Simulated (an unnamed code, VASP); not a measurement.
# Al36Ga12N47 (V_N hop (3.1 A)): VASP beside the unnamed code

One calculation is typed for both programs; each brings its own data sets. How far apart do they land? The unnamed-code run is a path of several images between two structures; VASP solves one of them, and the two are compared there.

Main program and level: unnamed code; plane waves, with VASP 6.6.1 beside it; PBEsol.

## 1. Set-up

The cell holds 95 atoms: 36 Al, 12 Ga and 47 N. Cell: a = 10.087 Å, b = 9.390 Å, c = 10.836 Å, α = 90.0°, β = 90.0°, γ = 90.0°. It derives from Al3GaN4 (Al3GaN4 (Pm)). Nearest the centre at fractional (0.437, 0.500, 0.502): N59 at 1.05 Å, Al26 at 1.46 Å, Al10 at 2.18 Å, Al36 at 2.64 Å, Al30 at 2.68 Å, N81 at 2.79 Å, N88 at 2.80 Å, N64 at 2.80 Å. The cell carries charge +3.

## 2. The unnamed code: path of images, PBEsol

The unnamed code runs on its default PAW (the set named soft_2) files.

With cell and atoms fixed, the geometry can't cause a difference; cores, projectors, grids and the points listed under the comparison can.

input.yaml reads:

```yaml
crystal:
  lattice:
    - [10.08692303, 0.0, 0.00025291]
    - [0.0, 9.39015873, 0.0]
    - [-0.00644803, 0.0, 10.83602103]
  atoms:
    - { symbol: Al, position: [0.24966046, 0.165859, 0.08369054] }
    - { symbol: Al, position: [-0.00114343, 0.16564741, 0.41637141] }
    - { symbol: Al, position: [0.00071446, 1.742e-05, 0.16600414] }
    - { symbol: Ga, position: [0.24838886, -1.296e-05, 0.33156219] }
    - { symbol: "N", position: [0.05520946, 3.372e-05, 0.33328955] }
    - { symbol: "N", position: [0.06151963, 0.16624718, 0.08347302] }
    - { symbol: "N", position: [0.31197158, 0.16634393, 0.41983493] }
    - { symbol: "N", position: [0.31210718, -1.519e-05, 0.16299363] }
    - { symbol: Al, position: [0.24685561, 0.16321082, 0.58095525] }
    - { symbol: Al, position: [-8.784e-05, 0.16510355, 0.91875504] }
    - { symbol: Al, position: [-0.00134337, 1.291e-05, 0.66645554] }
    - { symbol: Ga, position: [0.24865517, 7.63e-06, 0.83330738] }
    - { symbol: "N", position: [0.0554236, 4.126e-05, 0.83256117] }
    - { symbol: "N", position: [0.0604881, 0.1649377, 0.58283085] }
    - { symbol: "N", position: [0.31361818, 0.16658261, 0.91951361] }
    - { symbol: "N", position: [0.31312219, -2.382e-05, 0.66287249] }
    - { symbol: Al, position: [0.24921432, 0.49997519, 0.08488225] }
    - { symbol: Al, position: [0.00373021, 0.50005174, 0.4091907] }
    - { symbol: Al, position: [-0.0001392, 0.33256813, 0.16394192] }
    - { symbol: Ga, position: [0.24646727, 0.32850581, 0.33089027] }
    - { symbol: "N", position: [0.055097, 0.33172472, 0.3317283] }
    - { symbol: "N", position: [0.06093781, 0.50001924, 0.0838191] }
    - { symbol: "N", position: [0.3081522, 0.5000668, 0.42095208] }
    - { symbol: "N", position: [0.31247162, 0.33324574, 0.16338847] }
    - { symbol: Al, position: [0.24386603, 0.49997829, 0.58341066] }
    - { symbol: Al, position: [-0.00077775, 0.50003367, 0.91887898] }
    - { symbol: Al, position: [0.00446641, 0.32580765, 0.66987487] }
    - { symbol: Ga, position: [0.24642367, 0.33368317, 0.83833998] }
    - { symbol: "N", position: [0.05516699, 0.33291966, 0.83516461] }
    - { symbol: "N", position: [0.04913571, 0.50002616, 0.583416] }
    - { symbol: "N", position: [0.31228352, 0.50006345, 0.92083358] }
    - { symbol: "N", position: [0.30692681, 0.33417215, 0.66288537] }
    - { symbol: Al, position: [0.2496577, 0.83409425, 0.08367385] }
    - { symbol: Al, position: [-0.00115212, 0.83443415, 0.41635672] }
    - { symbol: Al, position: [-0.0001539, 0.66747407, 0.16393657] }
    - { symbol: Ga, position: [0.24647506, 0.67148194, 0.33086984] }
    - { symbol: "N", position: [0.05510048, 0.66836966, 0.33171758] }
    - { symbol: "N", position: [0.06151218, 0.83378934, 0.08346968] }
    - { symbol: "N", position: [0.31198487, 0.83372997, 0.41986371] }
    - { symbol: "N", position: [0.31247303, 0.66672648, 0.16336567] }
    - { symbol: Al, position: [0.24682178, 0.83669195, 0.5809859] }
    - { symbol: Al, position: [-9.095e-05, 0.83499023, 0.91875589] }
    - { symbol: Al, position: [0.00444409, 0.67420095, 0.66986229] }
    - { symbol: Ga, position: [0.24638948, 0.66629943, 0.83833811] }
    - { symbol: "N", position: [0.05512565, 0.66714977, 0.83516557] }
    - { symbol: "N", position: [0.06044333, 0.83507891, 0.58282991] }
    - { symbol: "N", position: [0.31358832, 0.83355046, 0.91948495] }
    - { symbol: "N", position: [0.30690406, 0.66581881, 0.6629294] }
    - { symbol: Al, position: [0.75167394, 0.16567404, 0.08404084] }
    - { symbol: Al, position: [0.49844492, 0.16585332, 0.41570957] }
    - { symbol: Al, position: [0.50037071, 2.745e-05, 0.16731351] }
    - { symbol: Ga, position: [0.74973424, -1.36e-05, 0.33243822] }
    - { symbol: "N", position: [0.55561848, 2.025e-05, 0.33426658] }
    - { symbol: "N", position: [0.56264979, 0.16482097, 0.08407082] }
    - { symbol: "N", position: [0.81110838, 0.16719819, 0.42002802] }
    - { symbol: "N", position: [0.81214351, -1.882e-05, 0.16376892] }
    - { symbol: Al, position: [0.75136433, 0.16647467, 0.58287325] }
    - { symbol: Al, position: [0.50080418, 0.16308387, 0.9213224] }
    - { symbol: Al, position: [0.50124514, 9.67e-06, 0.66522968] }
    - { symbol: Ga, position: [0.75057849, 6.86e-06, 0.83322152] }
    - { symbol: "N", position: [0.55556562, 6.625e-05, 0.83164207] }
    - { symbol: "N", position: [0.56113488, 0.16779462, 0.58245619] }
[... 2 lines left out ...]
    - { symbol: Al, position: [0.75034189, 0.49997493, 0.08399143] }
    - { symbol: Al, position: [0.48350825, 0.50007118, 0.37934589] }
    - { symbol: Al, position: [0.50078604, 0.33044161, 0.16109832] }
    - { symbol: Ga, position: [0.75102532, 0.33203693, 0.33156021] }
[... 4 lines left out ...]
    - { symbol: Al, position: [0.8126246, 0.49996426, 0.583802] }
    - { symbol: Al, position: [0.49883951, 0.50003836, 0.9190313] }
    - { symbol: Al, position: [0.48395098, 0.29845722, 0.68420319] }
    - { symbol: Ga, position: [0.75121092, 0.33298664, 0.83495953] }
[... 6 lines left out ...]
    - { symbol: Ga, position: [0.75100892, 0.66795432, 0.33156463] }
[... 7 lines left out ...]
    - { symbol: Ga, position: [0.75121808, 0.66700057, 0.83496901] }
[... 4 lines left out ...]
total_charge: 3
basis:
  ecutwfc: 420
  xc_grid: 2
hamiltonian:
  xc: pbesol
kpoints:
  mp_grid: { grid: [1, 1, 1], shift: [0.25, 0.25, 0.25] }
scf:
  occupations: { method: fixed }
  max_iter: 150
output:
  forces: true
neb:
  images: 5
  f_tol: 0.04
  climbing: true
  initial_path: idpp
  max_iterations: 45
  order_check: false
  final_atoms:
[... 3 lines left out ...]
    - { symbol: Ga, position: [0.24982842, -2.798e-05, 0.33315049] }
[... 7 lines left out ...]
    - { symbol: Ga, position: [0.2495487, 6.16e-06, 0.83217862] }
[... 7 lines left out ...]
    - { symbol: Ga, position: [0.23656674, 0.30403447, 0.31777942] }
[... 7 lines left out ...]
    - { symbol: Ga, position: [0.24965175, 0.33103377, 0.83842362] }
[... 7 lines left out ...]
    - { symbol: Ga, position: [0.23655835, 0.69605025, 0.31772969] }
[... 7 lines left out ...]
    - { symbol: Ga, position: [0.24963057, 0.66903992, 0.83840072] }
[... 7 lines left out ...]
    - { symbol: Ga, position: [0.74818441, 2.523e-05, 0.33288519] }
[... 7 lines left out ...]
    - { symbol: Ga, position: [0.74994769, 4.223e-05, 0.83351365] }
[... 7 lines left out ...]
    - { symbol: Ga, position: [0.75440827, 0.32593986, 0.32958131] }
[... 5 lines left out ...]
    - { symbol: Al, position: [0.50128039, 0.50009898, 0.91759697] }
    - { symbol: Al, position: [0.50199039, 0.33246323, 0.66727108] }
    - { symbol: Ga, position: [0.74897221, 0.33262382, 0.83558557] }
[... 3 lines left out ...]
    - { symbol: Al, position: [0.74966509, 0.83489085, 0.08297668] }
    - { symbol: Al, position: [0.50246006, 0.83358879, 0.41898941] }
    - { symbol: Al, position: [0.50248022, 0.6668194, 0.16518566] }
    - { symbol: Ga, position: [0.75441777, 0.67415198, 0.32957667] }
    - { symbol: "N", position: [0.5562037, 0.66825064, 0.33280789] }
    - { symbol: "N", position: [0.5609556, 0.83343754, 0.08434185] }
    - { symbol: "N", position: [0.81204443, 0.83499739, 0.42156245] }
    - { symbol: "N", position: [0.8112732, 0.66703015, 0.16196084] }
    - { symbol: Al, position: [0.74891833, 0.83429279, 0.58544931] }
    - { symbol: Al, position: [0.50241481, 0.83408797, 0.91755398] }
    - { symbol: Al, position: [0.50201297, 0.66770366, 0.66725527] }
    - { symbol: Ga, position: [0.74897746, 0.66747074, 0.83558016] }
    - { symbol: "N", position: [0.55533136, 0.66670422, 0.83381098] }
    - { symbol: "N", position: [0.56035092, 0.83307563, 0.58415478] }
    - { symbol: "N", position: [0.81299041, 0.83382395, 0.92066041] }
    - { symbol: "N", position: [0.81124971, 0.66830671, 0.66520417] }
```

Launch:

```console
> dft run input.yaml --threads 32 --pin off --max-ram 84787MiB --backend cuda --events-out ev --progress --plain --runs-dir out --max-vram 78GiB
```

Numbers of over 12 decimals in the logs are rounded to 6 here.

What it wrote:

```text
Warning: neb: disabling space-group detection — the band's intermediate images generally break the endpoint symmetry, so the full k-mesh is solved, and no spatial operation symmetrises the density, except that a semilocal band can use its path's symmetry ahead of convergence
Engine: dft, aarch64-unknown-linux-gnu
Pseudopotentials: kind: paw
Pseudopotential: Al, paw, valence charge 3, recommended cutoff 420 eV (normal), Al.paw
Pseudopotential: Ga, paw, valence charge 13, recommended cutoff 420 eV (normal), Ga.paw
Pseudopotential: N, paw, valence charge 5, recommended cutoff 420 eV (normal), N.paw
Functional definition: PBEsol
  exchange = pbesol_x
  correlation = pbesol_c
parallel-image band execution: 3 concurrent image workers
NEB image 0
[...]
Crystal: 95 atoms, lattice volume = 1026.364 Å³
Basis set: ecut = 420 eV, 20007 PW (Γ), exchange–correlation on 144×128×150 points (8 copies of the dense FFT grid, shifted against one another)
Bands: 343, of which v1, the nominal top of the filled ones, is band 248 counted from 1 (247 counted from 0)
Symmetry: 1 space group operations
k-points: 1
Non-local potential: Al, projectors of the file, l = 0: 2, l = 1: 2, l = 2: 1
Non-local potential: Ga, projectors of the file, l = 0: 2, l = 1: 2, l = 2: 3, l = 3: 1
Non-local potential: N, projectors of the file, l = 0: 2, l = 1: 2, l = 2: 1
PAW form: soft (Blöchl's): semilocal exchange-correlation on the pseudo side does not see the compensation charge
PAW frozen core: Al, regenerated for the run's functional, and the local potential with it (the file was generated under x = pbe(κ = 0.804, μ = 0.219515), c = pbe(β = 0.066725))
PAW frozen core: Ga, regenerated for the run's functional, and the local potential with it (the file was generated under x = pbe(κ = 0.804, μ = 0.219515), c = pbe(β = 0.066725))
PAW frozen core: N, regenerated for the run's functional, and the local potential with it (the file was generated under x = pbe(κ = 0.804, μ = 0.219515), c = pbe(β = 0.066725))
PAW one-centre angular grid: Al, 110 points (default); XC on 64 Gauss nodes
PAW one-centre angular grid: Ga, 590 points (default); XC on 64 Gauss nodes
PAW one-centre angular grid: N, 110 points (default); XC on 64 Gauss nodes
Initial density: superposition of atomic densities (neutral atoms scaled as one to the charged cell's electrons: chi_scale 0, normalization atom), corrected by the library's trained network
Initial wavefunctions: pseudopotential atomic-orbital guess
[...]
Functional: x = pbesol(κ = 0.804, μ = 0.123457), c = pbesol(β = 0.046)
SCF iter   1: F=—  HF=-81733.072146 eV  |F-HF|=—  |Δ(HF+E_count)|=         —  Δρ=1.41e-2  dr2=4.16e0  ethr=1.77e-3  ⟨swp⟩=5.0  Hψ=1150  notcnv=0  defer=93
preconditioner: auto → Resta (q_TF=auto, 2.417 Å⁻¹)  ε∞=4.0  [insulator: Δε(μ)=2.771 eV  Ē_g=14.892 eV  n_scr=252 (ndim 8)  ℏωp=25.8 eV  f_vac=0.000  ε∞_Penn≈4.0]
SCF iter   2: F=—  HF=-81731.914846 eV  |F-HF|=—  |Δ(HF+E_count)|=    1.16e0  Δρ=4.67e-3  dr2=8.63e-1  ethr=8.38e-4  ⟨swp⟩=2.0  Hψ=559  notcnv=0  defer=93
[...]
SCF iter  11: F=-81731.560414 eV  HF=-81731.560414 eV  |F-HF|=4.90e-8  |Δ(HF+E_count)|=   1.06e-8  Δρ=2.70e-6  dr2=7.81e-8  ethr=2.02e-11  ⟨swp⟩=2.0  Hψ=991  notcnv=0
SCF 1 converged in 11 iterations: F = -81731.560414 eV  dr2 = 7.81e-8
  greatest PAW one-centre occupation: 0.995 electrons in one spin orbital (limit 2), on the Ga atom at site 67 (counted from 0), in its partial waves of l = 2
[...]
NSCF: frozen V_eff on 1 k-points
NEB image 6
[...]
preconditioner: auto → Resta (q_TF=auto, 2.417 Å⁻¹)  ε∞=4.0  [insulator: Δε(μ)=2.471 eV  Ē_g=14.916 eV  n_scr=252 (ndim 8)  ℏωp=25.8 eV  f_vac=0.000  ε∞_Penn≈4.0]
[...]
SCF 2 converged in 11 iterations: F = -81732.376263 eV  dr2 = 4.98e-8
  greatest PAW one-centre occupation: 0.996 electrons in one spin orbital (limit 2), on the Ga atom at site 19 (counted from 0), in its partial waves of l = 2
[...]
NSCF: frozen V_eff on 1 k-points
NEB end point (image 0): max|allowed force component| = 8.883e-3 eV/Å (the criterion of neb.relax_end_points is 1.000e-2)
[...]
SCF 3 converged in 11 iterations: F = -81730.031468 eV  dr2 = 3.77e-8
[...]
SCF 5 converged in 11 iterations: F = -81726.857592 eV  dr2 = 2.22e-8
[...]
SCF 7 converged in 11 iterations: F = -81730.714006 eV  dr2 = 3.64e-8
[...]
SCF 9 converged in 10 iterations: F = -81729.036679 eV  dr2 = 2.75e-8
[...]
SCF 11 converged in 10 iterations: F = -81730.089690 eV  dr2 = 2.78e-8
[...]
SCF 13 converged in 9 iterations: F = -81730.812875 eV  dr2 = 1.69e-8
[...]
SCF 15 converged in 9 iterations: F = -81729.275016 eV  dr2 = 8.04e-8
[...]
SCF 17 converged in 9 iterations: F = -81731.417006 eV  dr2 = 2.51e-8
[...]
SCF 19 converged in 9 iterations: F = -81729.227257 eV  dr2 = 2.66e-8
[...]
SCF 21 converged in 9 iterations: F = -81730.778262 eV  dr2 = 2.21e-8
[...]
SCF 23 converged in 7 iterations: F = -81730.845394 eV  dr2 = 7.52e-8
[...]
SCF 25 converged in 8 iterations: F = -81729.634906 eV  dr2 = 2.09e-8
[...]
SCF 27 converged in 7 iterations: F = -81731.559659 eV  dr2 = 7.27e-8
[...]
SCF 29 converged in 9 iterations: F = -81729.134393 eV  dr2 = 1.65e-8
[...]
SCF 31 converged in 8 iterations: F = -81730.884682 eV  dr2 = 4.87e-8
[...]
SCF 33 converged in 7 iterations: F = -81730.539437 eV  dr2 = 4.10e-8
[...]
SCF 35 converged in 7 iterations: F = -81729.999783 eV  dr2 = 9.58e-8
[...]
SCF 37 converged in 6 iterations: F = -81731.615954 eV  dr2 = 2.57e-8
[...]
SCF 39 converged in 6 iterations: F = -81729.137523 eV  dr2 = 4.12e-8
[...]
SCF 41 converged in 6 iterations: F = -81730.894223 eV  dr2 = 2.61e-8
[...]
SCF 43 converged in 6 iterations: F = -81730.535738 eV  dr2 = 3.83e-8
[...]
SCF 45 converged in 6 iterations: F = -81729.997816 eV  dr2 = 1.56e-8
[...]
SCF 47 converged in 5 iterations: F = -81731.616595 eV  dr2 = 6.74e-8
[...]
- { symbol: N, position: [0.314081, 0.834804, 0.425367] }
    - { symbol: N, position: [0.314381, 0.665608, 0.167488] }
    - { symbol: Al, position: [0.243924, 0.837877, 0.587525] }
    - { symbol: Al, position: [-0.00273075, 0.834778, 0.919718] }
    - { symbol: Al, position: [0.00623909, 0.673622, 0.671304] }
    - { symbol: Ga, position: [0.242764, 0.669555, 0.846586] }
    - { symbol: N, position: [0.051327, 0.666994, 0.838566] }
    - { symbol: N, position: [0.058143, 0.836518, 0.584136] }
    - { symbol: N, position: [0.312997, 0.835638, 0.924928] }
    - { symbol: N, position: [0.293682, 0.675388, 0.677189] }
    - { symbol: Al, position: [0.750836, 0.165527, 0.081722] }
    - { symbol: Al, position: [0.502158, 0.167375, 0.414310] }
    - { symbol: Al, position: [0.502247, -0.000303235, 0.163811] }
    - { symbol: Ga, position: [0.749774, -0.000122631, 0.331325] }
    - { symbol: N, position: [0.555897, 0.000117205, 0.331832] }
    - { symbol: N, position: [0.562184, 0.165372, 0.079534] }
    - { symbol: N, position: [0.812643, 0.166491, 0.419447] }
    - { symbol: N, position: [0.811907, -0.000206117, 0.162433] }
    - { symbol: Al, position: [0.749423, 0.166988, 0.582498] }
    - { symbol: Al, position: [0.499902, 0.164642, 0.915266] }
    - { symbol: Al, position: [0.499868, -0.000941982, 0.663649] }
    - { symbol: Ga, position: [0.747565, -0.000223049, 0.832046] }
    - { symbol: N, position: [0.554010, -0.000255327, 0.829338] }
    - { symbol: N, position: [0.559554, 0.169361, 0.580675] }
    - { symbol: N, position: [0.810055, 0.166504, 0.918088] }
    - { symbol: N, position: [0.807301, -7.453286857499864e-5, 0.661653] }
    - { symbol: Al, position: [0.750715, 0.500045, 0.081578] }
    - { symbol: Al, position: [0.516591, 0.500877, 0.387705] }
    - { symbol: Al, position: [0.504082, 0.331202, 0.158410] }
    - { symbol: Ga, position: [0.755620, 0.329243, 0.328263] }
    - { symbol: N, position: [0.562424, 0.328594, 0.324581] }
    - { symbol: N, position: [0.561467, 0.499981, 0.079124] }
    - { symbol: N, position: [0.813666, 0.500108, 0.415378] }
    - { symbol: N, position: [0.813980, 0.333123, 0.160148] }
    - { symbol: Al, position: [0.807795, 0.500041, 0.583609] }
    - { symbol: Al, position: [0.497982, 0.500026, 0.913360] }
    - { symbol: Al, position: [0.478356, 0.313681, 0.669343] }
    - { symbol: Ga, position: [0.747454, 0.333068, 0.832356] }
    - { symbol: N, position: [0.552344, 0.334617, 0.825703] }
    - { symbol: N, position: [0.808574, 0.500027, 0.917672] }
    - { symbol: N, position: [0.813772, 0.330800, 0.663738] }
    - { symbol: Al, position: [0.750845, 0.833988, 0.081532] }
    - { symbol: Al, position: [0.502163, 0.832641, 0.414159] }
    - { symbol: Al, position: [0.504083, 0.668872, 0.158134] }
    - { symbol: Ga, position: [0.756140, 0.671113, 0.328012] }
    - { symbol: N, position: [0.563490, 0.672372, 0.323600] }
    - { symbol: N, position: [0.562147, 0.834259, 0.078698] }
    - { symbol: N, position: [0.813193, 0.833754, 0.419418] }
    - { symbol: N, position: [0.814652, 0.666691, 0.160044] }
    - { symbol: Al, position: [0.749342, 0.832665, 0.582353] }
    - { symbol: Al, position: [0.499718, 0.833997, 0.913987] }
    - { symbol: Al, position: [0.476401, 0.682005, 0.664559] }
    - { symbol: Ga, position: [0.746687, 0.666475, 0.831632] }
    - { symbol: N, position: [0.551409, 0.663906, 0.823028] }
    - { symbol: N, position: [0.559430, 0.829822, 0.580284] }
    - { symbol: N, position: [0.809695, 0.833018, 0.917826] }
    - { symbol: N, position: [0.814209, 0.669205, 0.663578] }
```

It took 22 s on 1 × NVIDIA GB200 (shared by up to 2 runs) with 32 threads of Arm Neoverse V2, shared host; peak memory 2.2 GiB.

(Part 1 of 3 ends here.)

[Lines on the potential files, build, host, timing and source positions are cut from VASP's logs without a mark.]

[Logs are printed without paths, hosts, clocks, repeated set-up lines and the standing remarks that a program may print on its own settings, such as how far it seeks lower states.]

[Hosts, paths, dates, database ids (printed as entryN), source tags and the programs' standing remarks are cut or masked in the printed files.]

[VASP runs that did not converge can be left out without a line of their own.]
